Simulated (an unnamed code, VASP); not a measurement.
## Cross-check of CO2 between VASP and the unnamed code

Wanted: the spread between two codes on one cell, functional and k mesh. The cell is taken from a series of runs on this material, whose earlier steps may have relaxed, scaled, displaced or heated it; both programs get it as it stands.

Method: plane waves, with VASP 6.6.1 beside it; PBE, in the unnamed code.

**1. Starting point**

Symmetry: Pa-3, No. 205, cubic system. Conventional cell: a = 5.332 Å, b = 5.332 Å, c = 5.332 Å, α = 90.00°, β = 90.00°, γ = 90.00°. C has 2 O at 1.17 Å nearest. O has 1 C at 1.17 Å nearest. Farther neighbours and most contacts between anions are not listed.

**2. The unnamed code: G0W0 gap, PBE**

The unnamed code runs on its PAW soft_1 files.

Quasiparticle shifts depend on high empty states and on the cores, so they are the hardest test of two PAW sets.

The input, input.yaml:

```yaml
crystal:
  lattice:
    - [5.3321610816, 0.0, 0.0]
    - [0.0, 5.3321610816, 0.0]
    - [0.0, 0.0, 5.3321610816]
  atoms:
    - { symbol: C, position: [0.0, 0.0, 0.0] }
    - { symbol: C, position: [0.5, 0.0, 0.5] }
    - { symbol: C, position: [0.5, 0.5, 0.0] }
    - { symbol: C, position: [0.0, 0.5, 0.5] }
    - { symbol: O, position: [0.1263094351, 0.1263094351, 0.1263094351] }
    - { symbol: O, position: [0.3736905649, 0.8736905649, 0.6263094351] }
    - { symbol: O, position: [0.6263094351, 0.3736905649, 0.8736905649] }
    - { symbol: O, position: [0.8736905649, 0.6263094351, 0.3736905649] }
    - { symbol: O, position: [0.8736905649, 0.8736905649, 0.8736905649] }
    - { symbol: O, position: [0.6263094351, 0.1263094351, 0.3736905649] }
    - { symbol: O, position: [0.3736905649, 0.6263094351, 0.1263094351] }
    - { symbol: O, position: [0.1263094351, 0.3736905649, 0.6263094351] }
kpoints:
  mp_grid: { grid: [2, 2, 2] }
hamiltonian:
  xc: pbe
  pseudopotentials: { kind: paw, paw: { folder: soft_1 } }
scf:
  occupations: { method: fixed }
gw:
  n_empty_bands: 624
  ecut_chi: 140
  qp_bands: [v4, c4]
  qp_kpoints: band_edges
  screening: { model: contour_deformation }
```

The run is started by

```sh
$ dft run input.yaml --threads 3 --pin off --max-ram 92160MiB --backend cuda --events-out ev --progress --plain --runs-dir out --devices 1 --max-vram 13GiB
```

Numbers of over 12 decimals in the logs are rounded to 6 here.

The program printed:

```text
GPUs: using 1 of 1 available (devices: 1).
Engine: dft, x86_64-unknown-linux-gnu
Pseudopotentials: kind: paw
Pseudopotential: C, paw, valence charge 4, recommended cutoff 420 eV (normal), soft_1/C.paw
Pseudopotential: O, paw, valence charge 6, recommended cutoff 420 eV (normal), soft_1/O.paw
Functional definition: PBE
  parameter kappa = 0.804
  parameter beta = 0.066725
  exchange = pbe_x(kappa = kappa, mu = beta*pi^2/3)
  correlation = pbe_c(beta = beta)
concurrent solve slots: 2 of 3 are kept, ahead of what memory takes: no pass of the eigensolver takes more rounds on 2
device memory: the entry about to start is reckoned to put 1.4 GiB on a device that reports 45.6 GiB free (of which the cap on the GPU budget leaves the run 13.0 GiB)
GPU FFT provider: cuFFT
GPU libraries: cuBLAS 13.8.2, cuFFT 12.4.0, cuSOLVER 12.3.4
Crystal: 12 atoms, lattice volume = 151.604 Å³
Basis set: ecut = 420 eV, 2945 PW (Γ)
Bands: 44, of which v1, the nominal top of the filled ones, is band 32 counted from 1 (31 counted from 0)
Symmetry: 24 space group operations
Space group: Pa-3 (ITA 205), of the structure as read, at distance tolerance 5.3e-5 Å
k-points: 4 of 8
Non-local potential: C, projectors of the file, l = 0: 2, l = 1: 2, l = 2: 1
Non-local potential: O, projectors of the file, l = 0: 2, l = 1: 2, l = 2: 1
PAW form: soft (Blöchl's): semilocal exchange-correlation on the pseudo side does not see the compensation charge
PAW one-centre angular grid: C, 110 points (default); XC on 64 Gauss nodes
PAW one-centre angular grid: O, 110 points (default); XC on 64 Gauss nodes
Initial density: superposition of atomic densities (chi_scale 0.1, normalization cell, long waves kept (reshape's long-wave potential 0.01 eV rms))
Initial wavefunctions: pseudopotential atomic-orbital guess
GPU buffer pool allocated for 46656 grid points (all kernels)
GPU transforms: local potential and band sums: pruned to the plane-wave sphere, on 36×36×36
Functional: x = pbe(κ = 0.804, μ = 0.219515), c = pbe(β = 0.066725)
SCF iter   1: F=—  HF=-5542.725995 eV  |F-HF|=—  |Δ(HF+E_count)|=         —  Δρ=1.05e-1  dr2=1.20e1  ethr=3.10e-3  ⟨swp⟩=4.0  Hψ=613  notcnv=0  defer=20
preconditioner: auto → Resta (q_TF=auto, 2.363 Å⁻¹)  ε∞=3.1  [insulator: Δε(μ)=7.925 eV  Ē_g=16.728 eV  n_scr=32 (ndim 8)  ℏωp=24.1 eV  f_vac=0.042  ε∞_Penn≈3.1]
SCF iter   2: F=—  HF=-5539.661633 eV  |F-HF|=—  |Δ(HF+E_count)|=    3.06e0  Δρ=4.41e-2  dr2=1.60e0  ethr=3.10e-3  ⟨swp⟩=3.0  Hψ=377  notcnv=0  defer=21
SCF iter   3: F=—  HF=-5539.297614 eV  |F-HF|=—  |Δ(HF+E_count)|=   3.64e-1  Δρ=1.76e-2  dr2=3.42e-1  ethr=2.50e-3  ⟨swp⟩=2.2  Hψ=274  notcnv=0  defer=26
SCF iter   4: F=—  HF=-5539.246015 eV  |F-HF|=—  |Δ(HF+E_count)|=   5.16e-2  Δρ=4.42e-3  dr2=1.34e-2  ethr=5.35e-4  ⟨swp⟩=2.2  Hψ=310  notcnv=0  defer=34
SCF iter   5: F=—  HF=-5539.253074 eV  |F-HF|=—  |Δ(HF+E_count)|=   7.06e-3  Δρ=6.21e-4  dr2=6.56e-4  ethr=2.09e-5  ⟨swp⟩=2.5  Hψ=275  notcnv=0  defer=34
SCF iter   6: F=—  HF=-5539.253229 eV  |F-HF|=—  |Δ(HF+E_count)|=   1.54e-4  Δρ=2.37e-4  dr2=5.61e-5  ethr=1.02e-6  ⟨swp⟩=2.0  Hψ=295  notcnv=0  defer=34
SCF iter   7: F=—  HF=-5539.253225 eV  |F-HF|=—  |Δ(HF+E_count)|=   3.61e-6  Δρ=4.68e-5  dr2=2.33e-6  ethr=8.77e-8  ⟨swp⟩=2.2  Hψ=289  notcnv=0  defer=23
SCF iter   8: F=-5539.253225 eV  HF=-5539.253225 eV  |F-HF|=1.11e-8  |Δ(HF+E_count)|=   4.57e-7  Δρ=7.32e-6  dr2=5.27e-8  ethr=1.56e-10  ⟨swp⟩=9.2  Hψ=850  notcnv=0
SCF 1 converged in 8 iterations: F = -5539.253225 eV  dr2 = 5.27e-8
  greatest PAW one-centre occupation: 0.883 electrons in one spin orbital (limit 2), on the O atom at site 10 (counted from 0), in its partial waves of l = 0
concurrent solve slots: 2 of 3 are kept, ahead of what memory takes: no pass of the eigensolver takes more rounds on 2
device memory: the entry about to start is reckoned to put 1.7 GiB on a device that reports 48.3 GiB free (of which the cap on the GPU budget leaves the run 13.0 GiB)
NSCF: frozen V_eff on 4 k-points
the band table was solved once the SCF had ended and its energy, with any forces and stress, was formed, with the checks that follow a solve (680 applications of the Hamiltonian). They found nothing against the state; the energy, forces and stress were not computed again (output.eigenvalues in the input reference)
concurrent solve slots: 2 of 3 are kept, ahead of what memory takes: no pass of the eigensolver takes more rounds on 2
device memory: the entry about to start is reckoned to put 3.8 GiB on a device that reports 49.4 GiB free (of which the cap on the GPU budget leaves the run 13.0 GiB)
NSCF: frozen V_eff on 4 k-points
G₀W₀ screening: q 1/4
[... further progress lines ...]
SCF converged after 8 iterations
Free energy (F): -5539.253225 eV
Harris-Foulkes:  -5539.253225 eV  (|F-HF|=1.11e-8)
Internal energy: -5539.253225 eV  (E = F + TS)
E sigma→0 (E₀):  -5539.253225 eV
Fermi energy:    -0.885516 eV
--- Per-component energies (eV) ---
  E_band       = -525.550167
  E_kinetic    = 1683.087648
  E_local      = -4363.145210  (includes V_loc(G=0)·N_el)
  E_nonlocal   = 519.971715
  E_hartree    = 1477.950003
  E_xc         = -745.187218
  E_vxc        = -940.523469  (∫ρ·V_xc dr)
  E_paw        = -1703.980115  (= ΣΔE_a)
  E_vpaw       = -380.861685  (= ΣTr[D̂ρ^β])
  E_aug_tail   = 0.006358  (compensation charges beyond the density's cutoff)
  E_ewald      = -2407.956407
  E_smearing   = -0.000000  (= −TS)
  E_closure    = 0.000000  (closes the sum)
  Σ components = -5539.253225   (vs F -5539.253225, Δ=0.00e0)
--- Band table (eV) ---
  k-point 0: bands = [... 28 lower, -1.1662, -1.1662, -0.8855, -0.8855, 6.1018, 6.9401, 6.9401, 6.9401, ... 8 higher]
  k-point 1: bands = [... 28 lower, -1.3062, -1.3062, -0.9808, -0.9808, 6.8810, 6.8810, 7.1881, 7.1881, ... 8 higher]
  k-point 2: bands = [... 28 lower, -1.2591, -1.2591, -1.2591, -1.2591, 6.8844, 6.8844, 6.8844, 6.8844, ... 8 higher]
  k-point 3: bands = [... 28 lower, -1.3304, -1.3304, -1.3304, -1.3304, 6.8502, 6.8502, 6.8502, 6.8502, ... 8 higher]
--- G₀W₀: contour deformation, 5 samples at zero and on the imaginary axis and 0 off it, 8 q-points, 624 empty bands' worth ---
  eigenvalues of the whole cell's RPA ε∞ on this k-mesh (on a slab, of 1 + 4πα/V) = 2.0597, 2.0597, 2.0597; static W/v taken at q = 0 is 0.485512
  gw.qp_kpoints: band_edges: 4 of 4 stored k-points solved, in 1 pass; an edge of the gap read off the rows below is read off those points alone
    ik  band        ε_KS         Σx   Σc(E_QP)       V_xc       Z   E_QP_lin       E_QP  E_QP is
     0    29     -1.1662   -25.9343     3.3404   -20.4744  0.8117    -3.3205    -3.2856  root
     0    30     -1.1662   -25.9343     3.3404   -20.4744  0.8117    -3.3205    -3.2856  root
     0    31     -0.8855   -26.3248     3.3037   -20.9612  0.8116    -2.9772    -2.9454  root
     0    32     -0.8855   -26.3248     3.3037   -20.9612  0.8116    -2.9772    -2.9454  root
     0    33      6.1018    -7.0875    -3.5194   -12.0734  0.8719     7.5794     7.5683  root
     0    34      6.9401   -11.1013    -3.5356   -17.3965  0.8356     9.7462     9.6997  root
     0    35      6.9401   -11.1013    -3.5356   -17.3965  0.8356     9.7462     9.6997  root
     0    36      6.9401   -11.1013    -3.5356   -17.3965  0.8356     9.7462     9.6997  root
     1    29     -1.3062   -25.7955     3.3710   -20.2801  0.8115    -3.4870    -3.4505  root
     1    30     -1.3062   -25.7955     3.3710   -20.2801  0.8115    -3.4870    -3.4505  root
     1    31     -0.9808   -26.2290     3.3210   -20.8315  0.8115    -3.0899    -3.0572  root
     1    32     -0.9808   -26.2290     3.3210   -20.8315  0.8115    -3.0899    -3.0572  root
     1    33      6.8810   -10.4009    -3.5960   -16.6455  0.8398     9.5718     9.5295  root
     1    34      6.8810   -10.4009    -3.5960   -16.6455  0.8398     9.5718     9.5295  root
     1    35      7.1881   -10.6781    -3.7062   -17.1242  0.8363     9.9760     9.9280  root
     1    36      7.1881   -10.6781    -3.7062   -17.1242  0.8363     9.9760     9.9280  root
     2    29     -1.2591   -25.8594     3.3681   -20.3591  0.8114    -3.4271    -3.3912  root
     2    30     -1.2591   -25.8594     3.3681   -20.3591  0.8114    -3.4271    -3.3912  root
     2    31     -1.2591   -25.8594     3.3681   -20.3591  0.8114    -3.4271    -3.3912  root
     2    32     -1.2591   -25.8594     3.3681   -20.3591  0.8114    -3.4271    -3.3912  root
     2    33      6.8844   -10.3874    -3.5819   -16.5986  0.8403     9.5551     9.5136  root
     2    34      6.8844   -10.3874    -3.5819   -16.5986  0.8403     9.5551     9.5136  root
     2    35      6.8844   -10.3874    -3.5819   -16.5986  0.8403     9.5551     9.5136  root
     2    36      6.8844   -10.3874    -3.5819   -16.5986  0.8403     9.5551     9.5136  root
     3    29     -1.3304   -25.6505     3.3556   -20.1417  0.8120    -3.5204    -3.4836  root
     3    30     -1.3304   -25.6505     3.3556   -20.1417  0.8120    -3.5204    -3.4836  root
     3    31     -1.3304   -25.6505     3.3556   -20.1417  0.8120    -3.5204    -3.4836  root
     3    32     -1.3304   -25.6505     3.3556   -20.1417  0.8120    -3.5204    -3.4836  root
     3    33      6.8502   -10.9803    -3.5136   -17.2275  0.8365     9.6288     9.5837  root
     3    34      6.8502   -10.9803    -3.5136   -17.2275  0.8365     9.6288     9.5837  root
     3    35      6.8502   -10.9803    -3.5136   -17.2275  0.8365     9.6288     9.5837  root
     3    36      6.8502   -10.9803    -3.5136   -17.2275  0.8365     9.6288     9.5837  root
```

The job ended after 8.9 s (1 × NVIDIA H100 80GB HBM3 (shared by up to 6 runs) with 3 threads of AMD EPYC 7R13 (Zen 3), shared host; peak memory 1.3 GiB).

(Part 1 of 2 ends here.)

[Lines on the potential files, build, host, timing and source positions are cut from VASP's logs without a mark.]

[Logs are printed without paths, hosts, clocks, repeated set-up lines and the standing remarks that a program may print on its own settings, such as how far it seeks lower states.]

[Hosts, paths, dates, database ids (printed as entryN), source tags and the programs' standing remarks are cut or masked in the printed files.]

[VASP runs that did not converge can be left out without a line of their own.]
